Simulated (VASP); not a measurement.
# LaBi2ClO4 in VASP: a series of runs, part 2 of 3

VASP 6.6.1. The steps go on from the part before.

## Step 4: Single point, PBEsol+U

This run uses another cell than the first one, of 17.50 Å³/atom.

INCAR

```
SYSTEM = LaBi2ClO4
PREC     = Accurate       ! precision mode
ENCUT    = 520            ! plane-wave cutoff, eV
EDIFF    = 1E-6           ! SCF threshold, eV
ISMEAR   = -1             ! smearing method
SIGMA    = 0.05           ! smearing width, eV
LREAL    = .False.        ! projectors in reciprocal space
LASPH    = .True.         ! aspherical terms in the spheres
NELM     = 150            ! most SCF steps
ALGO     = Normal         ! electronic algorithm
ISIF     = 2              ! what is computed and relaxed
LWAVE    = .False.        ! write WAVECAR
LCHARG   = .True.         ! write CHGCAR
LMAXMIX  = 6              ! l up to which the mixer works
LDAU     = .True.         ! DFT+U
LDAUTYPE = 2            
LDAUL    = -1 3 -1 -1     ! shell
LDAUU    = 0 4 0 0        ! U, eV
LDAUJ    = 0 0 0 0      
LDAUPRINT= 1            
GGA      = PS             ! functional
LELF     = .True.         ! ELF
LVHAR    = .True.       
NBANDS   = 46             ! bands
```

KPOINTS

```
Automatic mesh
0
Gamma
  7 7 3
  0 0 0
```

POSCAR

```
LaBi2ClO4
1.0
    3.9400091920      0.0000000000      0.0000000000
    0.0000000000      3.9400091920      0.0000000000
    0.0000000000      0.0000000000      9.0193221571
Bi La Cl O
2 1 1 4
Direct
    0.5000000000      0.5000000000      0.7127560127
    0.5000000000      0.5000000000      0.2872439873
    0.0000000000      0.0000000000      0.0000000000
    0.0000000000      0.0000000000      0.5000000000
    0.5000000000      0.0000000000      0.8320704671
    0.5000000000      0.0000000000      0.1679295329
    0.0000000000      0.5000000000      0.8320704671
    0.0000000000      0.5000000000      0.1679295329
```

Potentials or basis: VASP PAW PBE potentials, release 64 (Bi_d, La, Cl, O).

Launch:

```bash
cat potpaw_PBE.64/Bi_d/POTCAR potpaw_PBE.64/La/POTCAR potpaw_PBE.64/Cl/POTCAR potpaw_PBE.64/O/POTCAR > POTCAR
mpirun -np 1 vasp_std > vasp.out
```

OUTCAR:

```text
SYSTEM = LaBi2ClO4
   PREC = Accurate
   ENCUT = 520
   EDIFF = 1E-6
   ISMEAR = -1
   LREAL = .False.
   LASPH = .True.
   NELM = 150
   ISIF = 2
   GGA = PS

 ion  position               nearest neighbor table
   1  0.500  0.500  0.713-   5 2.24   7 2.24   5 2.24   7 2.24   2 3.84
   2  0.500  0.500  0.287-   6 2.24   8 2.24   6 2.24   8 2.24   1 3.84
   3  0.000  0.000  0.000-   5 2.48   6 2.48   7 2.48   8 2.48   7 2.48   8 2.48   5 2.48   6 2.48

   4  0.000  0.000  0.500-
   5  0.500  0.000  0.832-   1 2.24   1 2.24   3 2.48   3 2.48
   6  0.500  0.000  0.168-   2 2.24   2 2.24   3 2.48   3 2.48
   7  0.000  0.500  0.832-   1 2.24   1 2.24   3 2.48   3 2.48
   8  0.000  0.500  0.168-   2 2.24   2 2.24   3 2.48   3 2.48

  LATTYP: Found a simple tetragonal cell.
 ALAT       =     3.9400091920
 C/A-ratio  =     2.2891627196

  Lattice vectors:

 A1 = (   3.9400091920,   0.0000000000,   0.0000000000)
 A2 = (   0.0000000000,   3.9400091920,   0.0000000000)
 A3 = (   0.0000000000,   0.0000000000,   9.0193221571)

Analysis of symmetry for initial positions (statically):
=====================================================================
 Subroutine PRICEL returns:
 Original cell was already a primitive cell.

 Routine SETGRP: Setting up the symmetry group for a
 simple tetragonal supercell.

 Subroutine GETGRP returns: Found 16 space group operations
 (whereof 16 operations were pure point group operations)
 out of a pool of 16 trial point group operations.

The static configuration has the point symmetry D_4h.

Analysis of symmetry for dynamics (positions and initial velocities):
=====================================================================
 Subroutine PRICEL returns:
 Original cell was already a primitive cell.

 Routine SETGRP: Setting up the symmetry group for a
 simple tetragonal supercell.

 Subroutine GETGRP returns: Found 16 space group operations
 (whereof 16 operations were pure point group operations)
 out of a pool of 16 trial point group operations.

The dynamic configuration has the point symmetry D_4h.
[... 160 lines left out ...]
  0.0000 -0.0000 -0.0000  0.0000  0.0032  0.0000  0.0090

spin component  2

  0.0090  0.0000 -0.0032 -0.0000 -0.0000  0.0000  0.0000
  0.0000  0.0060 -0.0000  0.0000 -0.0000 -0.0000 -0.0000
 -0.0032 -0.0000  0.0114 -0.0000 -0.0000 -0.0000 -0.0000
 -0.0000  0.0000 -0.0000  0.0112  0.0000 -0.0000  0.0000
 -0.0000 -0.0000 -0.0000  0.0000  0.0114 -0.0000  0.0032
  0.0000 -0.0000 -0.0000 -0.0000 -0.0000  0.0355  0.0000
  0.0000 -0.0000 -0.0000  0.0000  0.0032  0.0000  0.0090

 occupancies and eigenvectors

  o =  0.0060  v =  0.0000  0.0000  0.0000  0.0000  0.0000  0.0000  0.0000  0.0000 -1.0000 -0.0000 -0.0000 -0.0000  0.0000  0.0000      0.0000  0.0000  0.0000  0.0000  0.0000  0.0000  0.0000  0.0000  0.0000  0.0000  0.0000  0.0000  0.0000  0.0000
  o =  0.0060  v =  0.0000 -1.0000 -0.0000  0.0000 -0.0000  0.0000  0.0000  0.0000  0.0000  0.0000  0.0000  0.0000  0.0000  0.0000      0.0000  0.0000  0.0000  0.0000  0.0000  0.0000  0.0000  0.0000  0.0000  0.0000  0.0000  0.0000  0.0000  0.0000
  o =  0.0068  v = -0.8230  0.0000 -0.5680 -0.0000 -0.0000  0.0000  0.0000  0.0000  0.0000  0.0000  0.0000  0.0000  0.0000  0.0000      0.0000  0.0000  0.0000  0.0000  0.0000  0.0000  0.0000  0.0000  0.0000  0.0000  0.0000  0.0000  0.0000  0.0000
  o =  0.0068  v =  0.0000  0.0000  0.0000  0.0000  0.0000  0.0000  0.0000 -0.8230  0.0000 -0.5680 -0.0000 -0.0000  0.0000  0.0000      0.0000  0.0000  0.0000  0.0000  0.0000  0.0000  0.0000  0.0000  0.0000  0.0000  0.0000  0.0000  0.0000  0.0000
  o =  0.0068  v =  0.0000  0.0000  0.0000  0.0000  0.0000  0.0000  0.0000  0.0000  0.0000  0.0000 -0.0000 -0.5680  0.0000  0.8230      0.0000  0.0000  0.0000  0.0000  0.0000  0.0000  0.0000  0.0000  0.0000  0.0000  0.0000  0.0000  0.0000  0.0000
  o =  0.0068  v =  0.0000  0.0000  0.0000  0.0000 -0.5680 -0.0000  0.8230  0.0000  0.0000  0.0000  0.0000  0.0000  0.0000  0.0000      0.0000  0.0000  0.0000  0.0000  0.0000  0.0000  0.0000  0.0000  0.0000  0.0000  0.0000  0.0000  0.0000  0.0000
  o =  0.0112  v =  0.0000  0.0000  0.0000  0.0000  0.0000  0.0000  0.0000  0.0000  0.0000  0.0000 -1.0000  0.0000  0.0000 -0.0000      0.0000  0.0000  0.0000  0.0000  0.0000  0.0000  0.0000  0.0000  0.0000  0.0000  0.0000  0.0000  0.0000  0.0000
  o =  0.0112  v =  0.0000  0.0000  0.0000 -1.0000 -0.0000 -0.0000  0.0000  0.0000  0.0000  0.0000  0.0000  0.0000  0.0000  0.0000      0.0000  0.0000  0.0000  0.0000  0.0000  0.0000  0.0000  0.0000  0.0000  0.0000  0.0000  0.0000  0.0000  0.0000
  o =  0.0136  v =  0.0000  0.0000  0.0000  0.0000  0.0000  0.0000  0.0000  0.0000  0.0000 -0.0000  0.0000  0.8230  0.0000  0.5680      0.0000  0.0000  0.0000  0.0000  0.0000  0.0000  0.0000  0.0000  0.0000  0.0000  0.0000  0.0000  0.0000  0.0000
  o =  0.0136  v =  0.0000  0.0000  0.0000  0.0000  0.0000  0.0000  0.0000 -0.5680  0.0000  0.8230  0.0000  0.0000 -0.0000 -0.0000      0.0000  0.0000  0.0000  0.0000  0.0000  0.0000  0.0000  0.0000  0.0000  0.0000  0.0000  0.0000  0.0000  0.0000
  o =  0.0136  v = -0.5680  0.0000  0.8230  0.0000  0.0000 -0.0000 -0.0000  0.0000  0.0000  0.0000  0.0000  0.0000  0.0000  0.0000      0.0000  0.0000  0.0000  0.0000  0.0000  0.0000  0.0000  0.0000  0.0000  0.0000  0.0000  0.0000  0.0000  0.0000
  o =  0.0136  v =  0.0000  0.0000 -0.0000 -0.0000  0.8230 -0.0000  0.5680  0.0000  0.0000  0.0000  0.0000  0.0000  0.0000  0.0000      0.0000  0.0000  0.0000  0.0000  0.0000  0.0000  0.0000  0.0000  0.0000  0.0000  0.0000  0.0000  0.0000  0.0000
  o =  0.0355  v =  0.0000  0.0000  0.0000  0.0000  0.0000  0.0000  0.0000  0.0000 -0.0000 -0.0000 -0.0000  0.0000 -1.0000  0.0000      0.0000  0.0000  0.0000  0.0000  0.0000  0.0000  0.0000  0.0000  0.0000  0.0000  0.0000  0.0000  0.0000  0.0000
  o =  0.0355  v =  0.0000  0.0000 -0.0000  0.0000 -0.0000 -1.0000  0.0000  0.0000  0.0000  0.0000  0.0000  0.0000  0.0000  0.0000      0.0000  0.0000  0.0000  0.0000  0.0000  0.0000  0.0000  0.0000  0.0000  0.0000  0.0000  0.0000  0.0000  0.0000

 number of electron      71.9999988 magnetization

 Free energy of the ion-electron system (eV)
  ---------------------------------------------------
  ext. energy  EPLUGINS =         0.00000000
  ---------------------------------------------------
  free energy    TOTEN  =       -52.69760498 eV

  energy without entropy =      -52.69760447  energy(sigma->0) =      -52.69760472

 E-fermi :   5.7257     XC(G=0): -10.5281

 val. band max:        5.0723168181   @ k =   0.4286   0.0000   0.3333
 cond. band min:       6.2507787869   @ k =   0.0000   0.0000   0.0000
 fundamental gap:      1.1784619688
 Fermi energy:         5.7256554000

 k-point     1 :       0.0000    0.0000    0.0000
  band No.  band energies     occupation
      1     -24.5591      2.00000
      2     -16.6859      2.00000
      3     -16.6829      2.00000
      4     -16.5823      2.00000
      5     -16.5563      2.00000
      6     -16.5490      2.00000
[... 969 lines left out ...]
     45      12.2185      0.00000
     46      12.2365      0.00000

------------------------ aborting loop because EDIFF is reached ----------------------------------------

  FORCE on cell =-STRESS in cart. coord.  units (eV):
  Direction    XX          YY          ZZ          XY          YZ          ZX
  --------------------------------------------------------------------------------------
  -------------------------------------------------------------------------------------
  Total        0.3644599      0.3644599      0.3420951      0.0000000      0.0000000      0.0000000
  in kB        4.1705371      4.1705371      3.9146149      0.0000000      0.0000000      0.0000000
  external PRESSURE =       4.0852297 kB  Pullay stress =       0.0000000 kB

 VOLUME and BASIS-vectors are now :
 -----------------------------------------------------------------------------
  energy-cutoff  :      520.00
  volume of cell :      140.01
      direct lattice vectors                 reciprocal lattice vectors
     3.940009192  0.000000000  0.000000000     0.253806514  0.000000000  0.000000000
     0.000000000  3.940009192  0.000000000     0.000000000  0.253806514  0.000000000
     0.000000000  0.000000000  9.019322157     0.000000000  0.000000000  0.110873077

 POSITION                                       TOTAL-FORCE (eV/Angst)
 -----------------------------------------------------------------------------------
      1.97000      1.97000      6.42858         0.000000     -0.000000     -0.058288
      1.97000      1.97000      2.59075        -0.000000     -0.000000      0.058288
      0.00000      0.00000      0.00000        -0.000000      0.000000      0.000000
      0.00000      0.00000      4.50966        -0.000000      0.000000      0.000000
      1.97000      0.00000      7.50471        -0.000000     -0.000000     -0.021427
      1.97000      0.00000      1.51461        -0.000000      0.000000      0.021427
      0.00000      1.97000      7.50471        -0.000000      0.000000     -0.021427
      0.00000      1.97000      1.51461        -0.000000      0.000000      0.021427
 -----------------------------------------------------------------------------------
    total drift:                                0.000000      0.000000      0.000000

  FREE ENERGIE OF THE ION-ELECTRON SYSTEM (eV)
  ---------------------------------------------------
  free  energy   TOTEN  =       -52.6976049757 eV

  energy  without entropy=      -52.6976044721  energy(sigma->0) =      -52.69760472
```

Wall time 4.5 min (1 thread of Intel Xeon 8259CL, shared host); peak memory 0.33 GiB.

Results:

```yaml
Free_energy: -52.6976 eV
Pressure: 0.4 GPa
Largest_force: 0.058 eV/Å
Band_gap_on_the_k_mesh: 1.18 eV (least direct gap 1.46 eV)
```

Forces in eV/Å, atoms in the order of the input:
```
Bi   0.000  0.000 -0.058
Bi   0.000  0.000  0.058
La   0.000  0.000  0.000
Cl   0.000  0.000  0.000
O    0.000  0.000 -0.021
O    0.000  0.000  0.021
O    0.000  0.000 -0.021
O    0.000  0.000  0.021
```

Levels at points of the mesh, in eV from the valence-band top:
| k point | band 32 | band 33 | band 34 | band 35 | band 36 | band 37 | band 38 | band 39 | band 40 | band 41 |
| --- | --- | --- | --- | --- | --- | --- | --- | --- | --- | --- |
| (0.00, 0.00, 0.00) | -0.99 | -0.90 | -0.30 | -0.30 | -0.28 | 1.18 | 3.92 | 5.56 | 5.85 | 5.85 |

Eigenvalues of the final occupation matrices:
```tsv
site	spin	trace	eigenvalues
site 3 f	1	0.09	0.01 0.01 0.01 0.01 0.01 0.01 0.04
site 3 f	2	0.09	0.01 0.01 0.01 0.01 0.01 0.01 0.04
```

Caveat: the PAW data sets were made with another functional, which shifts forces and pressure a little; spin-orbit coupling is left out, which moves the levels of the heavy elements. A k mesh can miss the band edges.

## Step 5: Single point, PBEsol+U

This run uses another cell than the first one, of 17.53 Å³/atom.

INCAR

```
  PREC = Accurate
  ENCUT = 520
  EDIFF = 1E-7
  ISMEAR = -1
  SIGMA = 0.05
  LREAL = F
  LASPH = T
  NELM = 150
  ALGO = Normal
  ISIF = 2
  LWAVE = F
  LCHARG = F
  LMAXMIX = 6
  LDAU = T
  LDAUTYPE = 2
  LDAUL = -1 3 -1 -1
  LDAUU = 0 5 0 0
  LDAUJ = 0 0 0 0
  LDAUPRINT = 1
  GGA = PS
  NBANDS = 46
```

KPOINTS

```
regular mesh
0
Gamma
  7 7 3
```

POSCAR

```
LaBi2ClO4
1.0
    3.9414956072      0.0000000000      0.0000000000
    0.0000000000      3.9414956072      0.0000000000
    0.0000000000      0.0000000000      9.0272046269
Bi La Cl O
2 1 1 4
Direct
    0.5000000000      0.5000000000      0.7127302754
    0.5000000000      0.5000000000      0.2872697246
    0.0000000000      0.0000000000      0.0000000000
    0.0000000000      0.0000000000      0.5000000000
    0.5000000000      0.0000000000      0.8318776846
    0.5000000000      0.0000000000      0.1681223154
    0.0000000000      0.5000000000      0.8318776846
    0.0000000000      0.5000000000      0.1681223154
```

Launch:

```bash
cat potpaw_PBE.64/Bi_d/POTCAR potpaw_PBE.64/La/POTCAR potpaw_PBE.64/Cl/POTCAR potpaw_PBE.64/O/POTCAR > POTCAR
mpirun -np 1 vasp_std > vasp.out
```

Run time: 4.7 min. Hardware: 1 thread of Intel Xeon 8259CL, shared host; peak memory 0.33 GiB.

The run converged. Its results:

```
Free energy            : -52.6107 eV
Pressure               : 0.5 GPa
Largest force          : 0.062 eV/Å
Band gap on the k mesh : 1.18 eV (least direct gap 1.46 eV)
```

Forces in eV/Å, atoms in the order of the input:
```
Bi   0.000  0.000 -0.062
Bi   0.000  0.000  0.062
La   0.000  0.000  0.000
Cl   0.000  0.000  0.000
O    0.000  0.000 -0.029
O    0.000  0.000  0.029
O    0.000  0.000 -0.029
O    0.000  0.000  0.029
```

Levels at points of the mesh, in eV from the valence-band top:
| k point | band 32 | band 33 | band 34 | band 35 | band 36 | band 37 | band 38 | band 39 | band 40 | band 41 |
| --- | --- | --- | --- | --- | --- | --- | --- | --- | --- | --- |
| (0.00, 0.00, 0.00) | -0.99 | -0.89 | -0.30 | -0.30 | -0.28 | 1.18 | 3.91 | 5.52 | 5.85 | 5.85 |

Eigenvalues of the final occupation matrices:
| site | spin | trace | eigenvalues |
| --- | --- | --- | --- |
| site 3 f | 1 | 0.09 | 0.01 0.01 0.01 0.01 0.01 0.01 0.03 |
| site 3 f | 2 | 0.09 | 0.01 0.01 0.01 0.01 0.01 0.01 0.03 |

Caveat: the PAW data sets were made with another functional, which shifts forces and pressure a little; spin-orbit coupling is left out, which moves the levels of the heavy elements. A k mesh can miss the band edges.

## Step 6: Single point, PBEsol+U

This run uses another cell than the first one, of 17.54 Å³/atom.

INCAR

```
PREC     = Accurate       # precision mode
ENCUT    = 520            # plane-wave cutoff, eV
EDIFF    = 1E-6           # SCF threshold, eV
ISMEAR   = -1             # smearing method
SIGMA    = 0.05           # smearing width, eV
LREAL    = False          # projectors in reciprocal space
LASPH    = True           # aspherical terms in the spheres
NELM     = 150            # most SCF steps
ALGO     = Normal         # electronic algorithm
ISIF     = 2              # what is computed and relaxed
LWAVE    = False          # write WAVECAR
LCHARG   = False          # write CHGCAR
LMAXMIX  = 6              # l up to which the mixer works
LDAU     = True           # DFT+U
LDAUTYPE = 2            
LDAUL    = -1 3 -1 -1     # shell
LDAUU    = 0 6 0 0        # U, eV
LDAUJ    = 0 0 0 0      
LDAUPRINT= 1            
GGA      = PS             # functional
NBANDS   = 46             # bands
```

KPOINTS is that of step 5.

POSCAR

```
LaBi2ClO4
1.0
    3.9429289408      0.0000000000      0.0000000000
    0.0000000000      3.9429289408      0.0000000000
    0.0000000000      0.0000000000      9.0274054219
Bi La Cl O
2 1 1 4
Direct
    0.5000000000      0.5000000000      0.7125349863
    0.5000000000      0.5000000000      0.2874650137
    0.0000000000      0.0000000000      0.0000000000
    0.0000000000      0.0000000000      0.5000000000
    0.5000000000      0.0000000000      0.8316084895
    0.5000000000      0.0000000000      0.1683915105
    0.0000000000      0.5000000000      0.8316084895
    0.0000000000      0.5000000000      0.1683915105
```

Potentials or basis: VASP PAW PBE potentials, release 64 (Bi_d, La, Cl, O).

Launch:

```bash
cat potpaw_PBE.64/Bi_d/POTCAR potpaw_PBE.64/La/POTCAR potpaw_PBE.64/Cl/POTCAR potpaw_PBE.64/O/POTCAR > POTCAR
mpirun -np 1 vasp_std > vasp.out
```

Wall time 4.8 min (1 thread of Intel Xeon 8259CL, shared host); peak memory 0.33 GiB.

It converged, with:

```
Free energy            : -52.5306 eV
Pressure               : 0.5 GPa
Largest force          : 0.063 eV/Å
Band gap on the k mesh : 1.17 eV (least direct gap 1.45 eV)
```

Forces on the atoms (eV/Å):
```
Bi   0.000  0.000 -0.063
Bi   0.000  0.000  0.063
La   0.000  0.000  0.000
Cl   0.000  0.000  0.000
O    0.000  0.000 -0.038
O    0.000  0.000  0.038
O    0.000  0.000 -0.038
O    0.000  0.000  0.038
```

Levels at points of the mesh, in eV from the valence-band top:
| k point | band 34 | band 35 | band 36 | band 37 | band 38 | band 39 |
| --- | --- | --- | --- | --- | --- | --- |
| (0.00, 0.00, 0.00) | -0.29 | -0.29 | -0.27 | 1.17 | 3.91 | 5.48 |

Eigenvalues of the final occupation matrices:
| site | spin | trace | eigenvalues |
| --- | --- | --- | --- |
| site 3 f | 1 | 0.08 | 0.01 0.01 0.01 0.01 0.01 0.01 0.03 |
| site 3 f | 2 | 0.08 | 0.01 0.01 0.01 0.01 0.01 0.01 0.03 |

Caveat: the PAW data sets were made with another functional, which shifts forces and pressure a little; spin-orbit coupling is left out, which moves the levels of the heavy elements. A k mesh can miss the band edges.

[end of part 2 of 3]
